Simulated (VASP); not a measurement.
# TlPd3 (I4/mmm) in VASP: single point with PBEsol

Aim: the single point of TlPd3 with PBEsol.

Everything below comes from runs of VASP 6.6.1. Logs are shortened: lines on timing, memory, paths and dates and some standing lists are left out, and cuts for length are marked.

**1. The cell of the first run**

Symmetry: I4/mmm, No. 139, tetragonal system. Conventional cell: a = 4.146 Å, b = 4.146 Å, c = 7.497 Å, α = 90.00°, β = 90.00°, γ = 90.00°. Within 3.8 Å of Tl (site symmetry 4/mmm) lie 14 Pd at 2.79 to 3.75 Å. Pd (site symmetry -4m2) has 4 Tl at 2.79 Å and 10 Pd at 2.79 to 3.75 Å within 3.8 Å. Within 3.8 Å of Pd (site symmetry 4/mmm) lie 8 Pd at 2.79 Å and 6 Tl at 2.93 to 3.75 Å.

**2. Single point, PBEsol**

File INCAR:

```
PREC = Accurate
ENCUT = 520
EDIFF = 1E-6
ISMEAR = -1
SIGMA = 0.08
LREAL = False
LASPH = True
NELM = 60
ALGO = Normal
ISIF = 2
LWAVE = False
LCHARG = True
GGA = PS
LELF = True
LVHAR = True
NBANDS = 30
```

File KPOINTS:

```
Automatic mesh
0
Gamma
  12 12 12
```

File POSCAR:

```
TlPd3
1.0
   -2.0730000000      2.0730000000      3.7485000000
    2.0730000000     -2.0730000000      3.7485000000
    2.0730000000      2.0730000000     -3.7485000000
Tl Pd
1 3
Direct
    0.0000000000      0.0000000000      0.0000000000
    0.7500000000      0.2500000000      0.5000000000
    0.2500000000      0.7500000000      0.5000000000
    0.5000000000      0.5000000000      0.0000000000
```

Potentials or basis: VASP PAW PBE potentials, release 64 (Tl_d, Pd).

Started as:

```bash
cat potpaw_PBE.64/Tl_d/POTCAR potpaw_PBE.64/Pd/POTCAR > POTCAR
mpirun -np 1 vasp_std > vasp.out
```

OUTCAR:

```text
PREC = Accurate
   ENCUT = 520
   EDIFF = 1E-6
   ISMEAR = -1
   LREAL = False
   LASPH = True
   NELM = 60
   ISIF = 2
   GGA = PS

 ion  position               nearest neighbor table
   1  0.000  0.000  0.000-   2 2.79   3 2.79   2 2.79   3 2.79   2 2.79   3 2.79   2 2.79   3 2.79
                             4 2.93   4 2.93   4 2.93   4 2.93   4 3.75   4 3.75
   2  0.750  0.250  0.500-   4 2.79   1 2.79   4 2.79   1 2.79   1 2.79   4 2.79   1 2.79   4 2.79
                             3 2.93   3 2.93   3 2.93   3 2.93
   3  0.250  0.750  0.500-   1 2.79   4 2.79   1 2.79   4 2.79   1 2.79   4 2.79   1 2.79   4 2.79
                             2 2.93   2 2.93   2 2.93   2 2.93
   4  0.500  0.500  0.000-   3 2.79   2 2.79   3 2.79   2 2.79   2 2.79   3 2.79   2 2.79   3 2.79
                             1 2.93   1 2.93   1 2.93   1 2.93   1 3.75   1 3.75

  LATTYP: Found a body centered tetragonal cell.
 ALAT       =     4.1460000000
 C/A-ratio  =     1.8082489146

  Lattice vectors:

 A1 = (  -2.0730000000,   2.0730000000,   3.7485000000)
 A2 = (   2.0730000000,  -2.0730000000,   3.7485000000)
 A3 = (   2.0730000000,   2.0730000000,  -3.7485000000)

Analysis of symmetry for initial positions (statically):
=====================================================================
 Subroutine PRICEL returns:
 Original cell was already a primitive cell.

 Routine SETGRP: Setting up the symmetry group for a
 body centered tetragonal supercell.

 Subroutine GETGRP returns: Found 16 space group operations
 (whereof 16 operations were pure point group operations)
 out of a pool of 16 trial point group operations.

The static configuration has the point symmetry D_4h.

Analysis of symmetry for dynamics (positions and initial velocities):
=====================================================================
 Subroutine PRICEL returns:
 Original cell was already a primitive cell.

 Routine SETGRP: Setting up the symmetry group for a
 body centered tetragonal supercell.

 Subroutine GETGRP returns: Found 16 space group operations
 (whereof 16 operations were pure point group operations)
 out of a pool of 16 trial point group operations.

The dynamic configuration has the point symmetry D_4h.

 Subroutine INISYM returns: Found 16 space group operations
 (whereof 16 operations are pure point group operations),
 and found     1 'primitive' translations

----------------------------------------------------------------------------------------

                                     Primitive cell

  volume of cell :      64.4342

  direct lattice vectors                    reciprocal lattice vectors
    -2.073000000  2.073000000  3.748500000     0.000000000  0.241196334  0.133386688
     2.073000000 -2.073000000  3.748500000     0.241196334  0.000000000  0.133386688
     2.073000000  2.073000000 -3.748500000     0.241196334  0.241196334  0.000000000

  length of vectors
     4.758771927  4.758771927  4.758771927     0.275622350  0.275622350  0.341103126

  position of ions in fractional coordinates (direct lattice)
     0.000000000  0.000000000  0.000000000
     0.750000000  0.250000000  0.500000000
     0.250000000  0.750000000  0.500000000
     0.500000000  0.500000000  0.000000000

  ion indices of the primitive-cell ions
   primitive index   ion index
                 1           1
                 2           2
                 3           3
                 4           4

----------------------------------------------------------------------------------------

 KPOINTS: Automatic mesh

Automatic generation of k-mesh.
 Grid dimensions read from file:
 generate k-points for:   12   12   12

 Generating k-lattice:

  Cartesian coordinates                     Fractional coordinates (reciprocal lattice)
     0.000000000  0.020099694  0.011115557     0.083333333  0.000000000  0.000000000
     0.020099694  0.000000000  0.011115557     0.000000000  0.083333333  0.000000000
     0.020099694  0.020099694  0.000000000     0.000000000  0.000000000  0.083333333

  Length of vectors
     0.022968529  0.022968529  0.028425261

  Shift w.r.t. Gamma in fractional coordinates (k-lattice)
     0.000000000  0.000000000  0.000000000

 Subroutine IBZKPT returns following result:
 ===========================================

 Found    163 irreducible k-points:

 Following reciprocal coordinates:
            Coordinates               Weight
  0.000000  0.000000  0.000000      1.000000
  0.083333  0.000000 -0.000000      8.000000
  0.166667  0.000000 -0.000000      8.000000
  0.250000  0.000000 -0.000000      8.000000
  0.333333  0.000000 -0.000000      8.000000
  0.416667  0.000000  0.000000      8.000000
[... 16 lines left out ...]
  0.500000  0.166667 -0.000000     16.000000
 -0.416667  0.166667  0.000000     16.000000
 [... further k-points ...]
   k-points           NKPTS =    163   k-points in BZ     NKDIM =    163   number of bands    NBANDS=     30
   number of dos      NEDOS =    301   number of ions     NIONS =      4
   total plane-waves  NPLWV =  46656
   dimension x,y,z NGX =    36 NGY =   36 NGZ =   36
   dimension x,y,z NGXF=    72 NGYF=   72 NGZF=   72
   ions per type =               1   3
   NGX,Y,Z   is equivalent  to a cutoff of  12.58, 12.58, 12.58 a.u.
   NGXF,Y,Z  is equivalent  to a cutoff of  25.15, 25.15, 25.15 a.u.
 SYSTEM =  unknown system
   PREC   = accura    normal or accurate (medium, high low for compatibility)
   ISTART =      0    job   : 0-new  1-cont  2-samecut
   ICHARG =      2    charge: 1-file 2-atom 10-const
   ISPIN  =      1    spin polarized calculation?
   LNONCOLLINEAR =      F non collinear calculations
   LSORBIT =      F    spin-orbit coupling
   LASPH  =      T    aspherical Exc in radial PAW
   ENCUT  =  520.0 eV  38.22 Ry    6.18 a.u.   8.85  8.85  8.85*2*pi/ulx,y,z
   NELM   =     60;   NELMIN=  2; NELMDL= -5     # of ELM steps
   EDIFF  = 0.1E-05   stopping-criterion for ELM
   LREAL  =      F    real-space projection
   EDIFFG = 0.1E-04   stopping-criterion for IOM
   NSW    =      0    number of steps for IOM
   IBRION =     -1    ionic relax: 0-MD 1-quasi-New 2-CG
   NFREE  =      0    steps in history (QN), initial steepest desc. (CG)
   ISIF   =      2    stress and relaxation
   ISYM   =      2    0-nonsym 1-usesym 2-fastsym
   POTIM  = 0.5000    time-step for ionic-motion
   TEBEG  =    0.0;   TEEND  =   0.0 temperature during run
   PSTRESS=    0.0 pullay stress
   NELECT =      43.0000    total number of electrons
   NUPDOWN=      -1.0000    fix difference up-down
   EMIN   =  10.00;   EMAX   =-10.00  energy-range for DOS
   EFERMI =   0.00;   METHOD = LEGACY
   ISMEAR =    -1;   SIGMA  =   0.08  broadening in eV -4-tet -1-fermi 0-gaus
   EFERMI_NEDOS =   21; number of points for ismear=-14 and -15
   IALGO  =     38    algorithm
   IMIX   =      4    mixing-type and parameters
     AMIX     =   0.40;   BMIX     =  1.00
     AMIX_MAG =   1.60;   BMIX_MAG =  1.00
  volume/ion in A,a.u.               =      16.11       108.71
  Fermi-wavevector in a.u.,A,eV,Ry     =   1.430624  2.703488 27.846854  2.046686
  Thomas-Fermi vector in A             =   2.550449
   LORBIT       =      0    0 simple, 1 ext, 2 COOP (PROOUT), +10 PAW based schemes
   GGA     = PS    functional components
   LHFCALC =     F    Hartree Fock is set to
   AEXX    =    0.0000 exact exchange contribution
   IVDW    =     0    specifies the selected vdW correction
   LEPSILON=     F    determine dielectric tensor
   LRPA    =     F    only Hartree local field effects (RPA)
 non-spin polarized calculation
  energy-cutoff  :      520.00
  volume of cell :       64.43
 maximum number of plane-waves:      1766
   NGX = 17   NGY = 17   NGZ = 17

 number of electron      43.0000005 magnetization

 Free energy of the ion-electron system (eV)
  ---------------------------------------------------
  ext. energy  EPLUGINS =         0.00000000
  ---------------------------------------------------
  free energy    TOTEN  =       -21.43389161 eV

  energy without entropy =      -21.39928228  energy(sigma->0) =      -21.41658694

 E-fermi :   9.7978     XC(G=0): -13.0094

 val. band max:        9.7840140935   @ k =   0.3333   0.3333  -0.0000
 cond. band min:       9.8025154534   @ k =   0.4167   0.2500   0.1667
 fundamental gap:      0.0185013599
 Fermi energy:         9.7977537400

 k-point     1 :       0.0000    0.0000    0.0000
  band No.  band energies     occupation
      1      -1.5903      2.00000
      2      -1.5616      2.00000
      3      -1.5432      2.00000
      4      -1.5394      2.00000
      5      -1.5394      2.00000
      6       0.2621      2.00000
[... 22 lines left out ...]
     29      18.1813      0.00000
     30      18.6814      0.00000

 k-point     2 :       0.0833    0.0000   -0.0000
  band No.  band energies     occupation
      1      -1.5855      2.00000
      2      -1.5524      2.00000
      3      -1.5421      2.00000
      4      -1.5406      2.00000
      5      -1.5377      2.00000
      6       0.3467      2.00000
[... 22 lines left out ...]
     29      18.5247      0.00000
     30      19.3889      0.00000

 k-point     3 :       0.1667    0.0000   -0.0000
  band No.  band energies     occupation
      1      -1.5798      2.00000
      2      -1.5479      2.00000
      3      -1.5437      2.00000
      4      -1.5227      2.00000
      5      -1.5218      2.00000
      6       0.5956      2.00000
[... 22 lines left out ...]
     29      18.7024      0.00000
     30      19.3271      0.00000

 k-point     4 :       0.2500    0.0000   -0.0000
  band No.  band energies     occupation
      1      -1.5834      2.00000
      2      -1.5478      2.00000
      3      -1.5472      2.00000
      4      -1.5023      2.00000
      5      -1.4774      2.00000
      6       0.9890      2.00000
[... 616 lines left out ...]
     29      20.2719      0.00000
     30      21.1944      0.00000

 k-point    23 :       0.5000    0.1667   -0.0000
  band No.  band energies     occupation
      1      -1.6022      2.00000
      2      -1.5594      2.00000
      3      -1.5024      2.00000
      4      -1.4970      2.00000
      5      -1.3881      2.00000
      6       2.1993      2.00000
[... 22 lines left out ...]
     29      20.9602      0.00000
     30      21.3032      0.00000

 k-point    24 :      -0.4167    0.1667    0.0000
  band No.  band energies     occupation
      1      -1.6020      2.00000
      2      -1.5473      2.00000
      3      -1.5060      2.00000
      4      -1.4979      2.00000
      5      -1.3987      2.00000
      6       1.9171      2.00000
[... 22 lines left out ...]
     29      20.8582      0.00000
     30      21.4733      0.00000

 [... further k-points ...]

------------------------ aborting loop because EDIFF is reached ----------------------------------------

  FORCE on cell =-STRESS in cart. coord.  units (eV):
  Direction    XX          YY          ZZ          XY          YZ          ZX
  --------------------------------------------------------------------------------------
  -------------------------------------------------------------------------------------
  Total       -0.0700890     -0.0700890      0.0631885      0.0000000      0.0000000      0.0000000
  in kB       -1.7427881     -1.7427881      1.5712041      0.0000000      0.0000000      0.0000000
  external PRESSURE =      -0.6381241 kB  Pullay stress =       0.0000000 kB

 VOLUME and BASIS-vectors are now :
 -----------------------------------------------------------------------------
  energy-cutoff  :      520.00
  volume of cell :       64.43
      direct lattice vectors                 reciprocal lattice vectors
    -2.073000000  2.073000000  3.748500000     0.000000000  0.241196334  0.133386688
     2.073000000 -2.073000000  3.748500000     0.241196334  0.000000000  0.133386688
     2.073000000  2.073000000 -3.748500000     0.241196334  0.241196334  0.000000000

 POSITION                                       TOTAL-FORCE (eV/Angst)
 -----------------------------------------------------------------------------------
      0.00000      0.00000      0.00000        -0.000000      0.000000     -0.000000
      0.00000      2.07300      1.87425         0.000000     -0.000000     -0.000000
      2.07300      0.00000      1.87425         0.000000      0.000000      0.000000
      0.00000      0.00000      3.74850        -0.000000      0.000000     -0.000000
 -----------------------------------------------------------------------------------
    total drift:                               -0.000000      0.000000      0.000000

  FREE ENERGIE OF THE ION-ELECTRON SYSTEM (eV)
  ---------------------------------------------------
  free  energy   TOTEN  =       -21.4338916118 eV

  energy  without entropy=      -21.3992822770  energy(sigma->0) =      -21.41658694
```

Wall time 5 min (1 thread of Intel Xeon 8481C, shared host); peak memory 0.41 GiB.

Results:

```
Free energy            : -21.4339 eV
Pressure               : -0.1 GPa
Band gap on the k mesh : zero (an odd number of electrons rules out a gap without spin polarisation)
```

Caveat: the PAW data sets were made with another functional, which shifts forces and pressure a little; spin-orbit coupling is left out, which moves the levels of the heavy elements.
